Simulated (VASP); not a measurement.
# CdS (P6_3mc) in VASP: a series of runs

CdS is run at these levels: LDA; tasks: single point, relaxation of shape and atoms at fixed volume.

All numbers are computed with VASP 6.6.1; they aren't measurements. Logs are shortened: lines on timing, memory, paths and dates and some standing lists are left out, and cuts for length are marked.

**1. The cell of the first run**

Symmetry: P6_3mc, No. 186, hexagonal system. Conventional cell: a = 4.115 Å, b = 4.115 Å, c = 6.702 Å, α = 90.00°, β = 90.00°, γ = 120.00°. Cd (site symmetry 3m) has 4 S at 2.52 Å within 3.3 Å. S (site symmetry 3m) has 4 Cd at 2.52 Å within 3.3 Å.

**2. Single point, LDA (24.56 Å³/atom)**

The input, INCAR:

```
ALGO = Normal
EDIFF = 1E-6
ENCUT = 520
GGA = CA
ISIF = 2
ISMEAR = 0
LASPH = True
LCHARG = False
LREAL = False
LWAVE = False
NBANDS = 26
NELM = 100
PREC = Accurate
SIGMA = 0.01
```

The input, KPOINTS:

```
k-points
0
Gamma
  9 9 4
```

The input, POSCAR:

```
CdS
1.0
    4.1145541316      0.0000000000      0.0000000000
   -2.0572770658      3.5633084032      0.0000000000
    0.0000000000      0.0000000000      6.7017496905
Cd S
2 2
Direct
    0.3333333333      0.6666666667     -0.0006407188
    0.6666666667      0.3333333333      0.4993592812
    0.3333333333      0.6666666667      0.3756407188
    0.6666666667      0.3333333333      0.8756407188
```

Potentials or basis: VASP PAW LDA potentials, release 64 (Cd, S).

On the command line:

```sh
$ cat potpaw_LDA.64/Cd/POTCAR potpaw_LDA.64/S/POTCAR > POTCAR
$ mpirun -np 1 vasp_std > vasp.out
```

OUTCAR:

```text
EDIFF = 1E-6
   ENCUT = 520
   GGA = CA
   ISIF = 2
   ISMEAR = 0
   LASPH = True
   LREAL = False
   NELM = 100
   PREC = Accurate

 ion  position               nearest neighbor table
   1  0.333  0.667  0.999-   4 2.52   4 2.52   4 2.52   3 2.52
   2  0.667  0.333  0.499-   3 2.52   3 2.52   3 2.52   4 2.52
   3  0.333  0.667  0.376-   2 2.52   2 2.52   2 2.52   1 2.52
   4  0.667  0.333  0.876-   1 2.52   1 2.52   1 2.52   2 2.52

  LATTYP: Found a hexagonal cell.
 ALAT       =     4.1145541316
 C/A-ratio  =     1.6287912314

  Lattice vectors:

 A1 = (   4.1145541316,   0.0000000000,   0.0000000000)
 A2 = (  -2.0572770658,   3.5633084032,   0.0000000000)
 A3 = (   0.0000000000,   0.0000000000,   6.7017496905)

Analysis of symmetry for initial positions (statically):
=====================================================================
 Subroutine PRICEL returns:
 Original cell was already a primitive cell.

 Routine SETGRP: Setting up the symmetry group for a
 hexagonal supercell.

 Subroutine GETGRP returns: Found 12 space group operations
 (whereof  6 operations were pure point group operations)
 out of a pool of 24 trial point group operations.

The static configuration has the point symmetry C_3v.
 The point group associated with its full space group is C_6v.

Analysis of symmetry for dynamics (positions and initial velocities):
=====================================================================
 Subroutine PRICEL returns:
 Original cell was already a primitive cell.

 Routine SETGRP: Setting up the symmetry group for a
 hexagonal supercell.

 Subroutine GETGRP returns: Found 12 space group operations
 (whereof  6 operations were pure point group operations)
 out of a pool of 24 trial point group operations.

The dynamic configuration has the point symmetry C_3v.
 The point group associated with its full space group is C_6v.

 Subroutine INISYM returns: Found 12 space group operations
 (whereof  6 operations are pure point group operations),
 and found     1 'primitive' translations

----------------------------------------------------------------------------------------

                                     Primitive cell

  volume of cell :      98.2572

  direct lattice vectors                    reciprocal lattice vectors
     4.114554132  0.000000000  0.000000000     0.243039700  0.140319036  0.000000000
    -2.057277066  3.563308403  0.000000000     0.000000000  0.280638072  0.000000000
     0.000000000  0.000000000  6.701749690     0.000000000  0.000000000  0.149214764

  length of vectors
     4.114554132  4.114554132  6.701749690     0.280638072  0.280638072  0.149214764

  position of ions in fractional coordinates (direct lattice)
     0.333333333  0.666666667  0.999359281
     0.666666667  0.333333333  0.499359281
     0.333333333  0.666666667  0.375640719
     0.666666667  0.333333333  0.875640719

  ion indices of the primitive-cell ions
   primitive index   ion index
                 1           1
                 2           2
                 3           3
                 4           4

----------------------------------------------------------------------------------------

 KPOINTS: k-points

Automatic generation of k-mesh.
 Grid dimensions read from file:
 generate k-points for:    9    9    4

 Generating k-lattice:

  Cartesian coordinates                     Fractional coordinates (reciprocal lattice)
     0.027004411  0.015591004  0.000000000     0.111111111  0.000000000  0.000000000
     0.000000000  0.031182008  0.000000000     0.000000000  0.111111111  0.000000000
     0.000000000  0.000000000  0.037303691     0.000000000  0.000000000  0.250000000

  Length of vectors
     0.031182008  0.031182008  0.037303691

  Shift w.r.t. Gamma in fractional coordinates (k-lattice)
     0.000000000  0.000000000  0.000000000

 Subroutine IBZKPT returns following result:
 ===========================================

 Found     36 irreducible k-points:

 Following reciprocal coordinates:
            Coordinates               Weight
  0.000000  0.000000  0.000000      1.000000
  0.111111  0.000000  0.000000      6.000000
  0.222222  0.000000  0.000000      6.000000
  0.333333  0.000000  0.000000      6.000000
  0.444444  0.000000  0.000000      6.000000
  0.111111  0.111111  0.000000      6.000000
[... 16 lines left out ...]
  0.333333  0.222222  0.250000     24.000000
  0.333333  0.333333  0.250000      4.000000
 [... further k-points ...]
   k-points           NKPTS =     36   k-points in BZ     NKDIM =     36   number of bands    NBANDS=     26
   number of dos      NEDOS =    301   number of ions     NIONS =      4
   total plane-waves  NPLWV =  51200
   dimension x,y,z NGX =    32 NGY =   32 NGZ =   50
   dimension x,y,z NGXF=    64 NGYF=   64 NGZF=  100
   ions per type =               2   2
   NGX,Y,Z   is equivalent  to a cutoff of  12.93, 12.93, 12.40 a.u.
   NGXF,Y,Z  is equivalent  to a cutoff of  25.86, 25.86, 24.81 a.u.
 SYSTEM =  unknown system
   PREC   = accura    normal or accurate (medium, high low for compatibility)
   ISTART =      0    job   : 0-new  1-cont  2-samecut
   ICHARG =      2    charge: 1-file 2-atom 10-const
   ISPIN  =      1    spin polarized calculation?
   LNONCOLLINEAR =      F non collinear calculations
   LSORBIT =      F    spin-orbit coupling
   LASPH  =      T    aspherical Exc in radial PAW
   ENCUT  =  520.0 eV  38.22 Ry    6.18 a.u.   7.65  7.65 12.46*2*pi/ulx,y,z
   NELM   =    100;   NELMIN=  2; NELMDL= -5     # of ELM steps
   EDIFF  = 0.1E-05   stopping-criterion for ELM
   LREAL  =      F    real-space projection
   EDIFFG = 0.1E-04   stopping-criterion for IOM
   NSW    =      0    number of steps for IOM
   IBRION =     -1    ionic relax: 0-MD 1-quasi-New 2-CG
   NFREE  =      0    steps in history (QN), initial steepest desc. (CG)
   ISIF   =      2    stress and relaxation
   ISYM   =      2    0-nonsym 1-usesym 2-fastsym
   POTIM  = 0.5000    time-step for ionic-motion
   TEBEG  =    0.0;   TEEND  =   0.0 temperature during run
   PSTRESS=    0.0 pullay stress
   NELECT =      36.0000    total number of electrons
   NUPDOWN=      -1.0000    fix difference up-down
   EMIN   =  10.00;   EMAX   =-10.00  energy-range for DOS
   EFERMI =   0.00;   METHOD = LEGACY
   ISMEAR =     0;   SIGMA  =   0.01  broadening in eV -4-tet -1-fermi 0-gaus
   EFERMI_NEDOS =   21; number of points for ismear=-14 and -15
   IALGO  =     38    algorithm
   IMIX   =      4    mixing-type and parameters
     AMIX     =   0.40;   BMIX     =  1.00
     AMIX_MAG =   1.60;   BMIX_MAG =  1.00
  volume/ion in A,a.u.               =      24.56       165.77
  Fermi-wavevector in a.u.,A,eV,Ry     =   1.171442  2.213705 18.670960  1.372277
  Thomas-Fermi vector in A             =   2.307886
   LORBIT       =      0    0 simple, 1 ext, 2 COOP (PROOUT), +10 PAW based schemes
   GGA     = CA    functional components
   LHFCALC =     F    Hartree Fock is set to
   AEXX    =    0.0000 exact exchange contribution
   IVDW    =     0    specifies the selected vdW correction
   LEPSILON=     F    determine dielectric tensor
   LRPA    =     F    only Hartree local field effects (RPA)
 non-spin polarized calculation
 Gauss-broadening in eV      SIGMA  =   0.01
  energy-cutoff  :      520.00
  volume of cell :       98.26
 maximum number of plane-waves:      2677
 NGX is ok and might be reduce to    32
   NGX = 15   NGY = 15   NGZ = 25

 number of electron      35.9999995 magnetization

 Free energy of the ion-electron system (eV)
  ---------------------------------------------------
  ext. energy  EPLUGINS =         0.00000000
  ---------------------------------------------------
  free energy    TOTEN  =       -14.81027887 eV

  energy without entropy =      -14.81027887  energy(sigma->0) =      -14.81027887

 E-fermi :   1.2751     XC(G=0):  -9.6251

 val. band max:        1.2134362975   @ k =   0.0000   0.0000   0.0000
 cond. band min:       2.2026821853   @ k =   0.0000   0.0000   0.0000
 fundamental gap:      0.9892458878
 Fermi energy:         1.2751374537

 k-point     1 :       0.0000    0.0000    0.0000
  band No.  band energies     occupation
      1     -11.2093      2.00000
      2     -10.7504      2.00000
      3      -6.5839      2.00000
      4      -6.5752      2.00000
      5      -6.5752      2.00000
      6      -6.4884      2.00000
[... 18 lines left out ...]
     25       8.6522      0.00000
     26       8.7045      0.00000

 k-point     2 :       0.1111    0.0000    0.0000
  band No.  band energies     occupation
      1     -11.1624      2.00000
      2     -10.7297      2.00000
      3      -6.5702      2.00000
      4      -6.5563      2.00000
      5      -6.5425      2.00000
      6      -6.4676      2.00000
[... 18 lines left out ...]
     25       8.5991      0.00000
     26       8.9254      0.00000

 k-point     3 :       0.2222    0.0000    0.0000
  band No.  band energies     occupation
      1     -11.0396      2.00000
      2     -10.6805      2.00000
      3      -6.5296      2.00000
      4      -6.5134      2.00000
      5      -6.4529      2.00000
      6      -6.3954      2.00000
[... 18 lines left out ...]
     25       8.8529      0.00000
     26       9.6094      0.00000

 k-point     4 :       0.3333    0.0000    0.0000
  band No.  band energies     occupation
      1     -10.8894      2.00000
      2     -10.6343      2.00000
      3      -6.4950      2.00000
      4      -6.4765      2.00000
      5      -6.3536      2.00000
      6      -6.3176      2.00000
[... 18 lines left out ...]
     25       9.3540      0.00000
     26       9.9070      0.00000

 k-point     5 :       0.4444    0.0000    0.0000
  band No.  band energies     occupation
      1     -10.7777      2.00000
      2     -10.6174      2.00000
      3      -6.4810      2.00000
      4      -6.4605      2.00000
      5      -6.2867      2.00000
      6      -6.2698      2.00000
[... 18 lines left out ...]
     25       9.4486      0.00000
     26      10.9557      0.00000

 k-point     6 :       0.1111    0.1111    0.0000
  band No.  band energies     occupation
      1     -11.0775      2.00000
      2     -10.6948      2.00000
      3      -6.5386      2.00000
      4      -6.5282      2.00000
      5      -6.4802      2.00000
      6      -6.4316      2.00000
[... 427 lines left out ...]
 k-point    21 :       0.4444    0.1111    0.2500
  band No.  band energies     occupation
      1     -10.7199      2.00000
      2     -10.6307      2.00000
      3      -6.4661      2.00000
      4      -6.4350      2.00000
      5      -6.3412      2.00000
      6      -6.2895      2.00000
[... 18 lines left out ...]
     25       9.3824      0.00000
     26      10.6440      0.00000

 k-point    22 :       0.2222    0.2222    0.2500
  band No.  band energies     occupation
      1     -10.7836      2.00000
      2     -10.6442      2.00000
      3      -6.4673      2.00000
      4      -6.4387      2.00000
      5      -6.3498      2.00000
      6      -6.3264      2.00000
[... 18 lines left out ...]
     25       8.9946      0.00000
     26      10.0844      0.00000

 k-point    23 :       0.3333    0.2222    0.2500
  band No.  band energies     occupation
      1     -10.7000      2.00000
      2     -10.6305      2.00000
      3      -6.4665      2.00000
      4      -6.4063      2.00000
      5      -6.3363      2.00000
      6      -6.2905      2.00000
[... 18 lines left out ...]
     25       9.6397      0.00000
     26      10.3266      0.00000

 k-point    24 :       0.3333    0.3333    0.2500
  band No.  band energies     occupation
      1     -10.6488      2.00000
      2     -10.6488      2.00000
      3      -6.4718      2.00000
      4      -6.3571      2.00000
      5      -6.3571      2.00000
      6      -6.2809      2.00000
[... 18 lines left out ...]
     25      10.3540      0.00000
     26      10.5222      0.00000

 [... further k-points ...]

------------------------ aborting loop because EDIFF is reached ----------------------------------------

  FORCE on cell =-STRESS in cart. coord.  units (eV):
  Direction    XX          YY          ZZ          XY          YZ          ZX
  --------------------------------------------------------------------------------------
  -------------------------------------------------------------------------------------
  Total       -0.8567518     -0.8567518     -0.8597010      0.0000000     -0.0000000      0.0000000
  in kB      -13.9701541    -13.9701541    -14.0182441      0.0000000     -0.0000000      0.0000000
  external PRESSURE =     -13.9861841 kB  Pullay stress =       0.0000000 kB

 VOLUME and BASIS-vectors are now :
 -----------------------------------------------------------------------------
  energy-cutoff  :      520.00
  volume of cell :       98.26
      direct lattice vectors                 reciprocal lattice vectors
     4.114554132  0.000000000  0.000000000     0.243039700  0.140319036  0.000000000
    -2.057277066  3.563308403  0.000000000     0.000000000  0.280638072  0.000000000
     0.000000000  0.000000000  6.701749690     0.000000000  0.000000000  0.149214764

 POSITION                                       TOTAL-FORCE (eV/Angst)
 -----------------------------------------------------------------------------------
     -0.00000      2.37554      6.69746        -0.000000     -0.000000      0.001271
      2.05728      1.18777      3.34658         0.000000     -0.000000      0.001271
     -0.00000      2.37554      2.51745        -0.000000     -0.000000     -0.001271
      2.05728      1.18777      5.86832         0.000000      0.000000     -0.001271
 -----------------------------------------------------------------------------------
    total drift:                               -0.000000     -0.000000      0.000022

  FREE ENERGIE OF THE ION-ELECTRON SYSTEM (eV)
  ---------------------------------------------------
  free  energy   TOTEN  =       -14.8102788744 eV

  energy  without entropy=      -14.8102788744  energy(sigma->0) =      -14.81027887
```

Wall time 79 s (1 thread of Intel Xeon Platinum 8259CL at 2.50GHz (Skylake/Cascade Lake), shared host); peak memory 0.22 GiB.

What came out:

```
Free energy            : -14.8103 eV
Pressure               : -1.4 GPa
Band gap on the k mesh : 0.99 eV
```

[end of part 1 of 2]
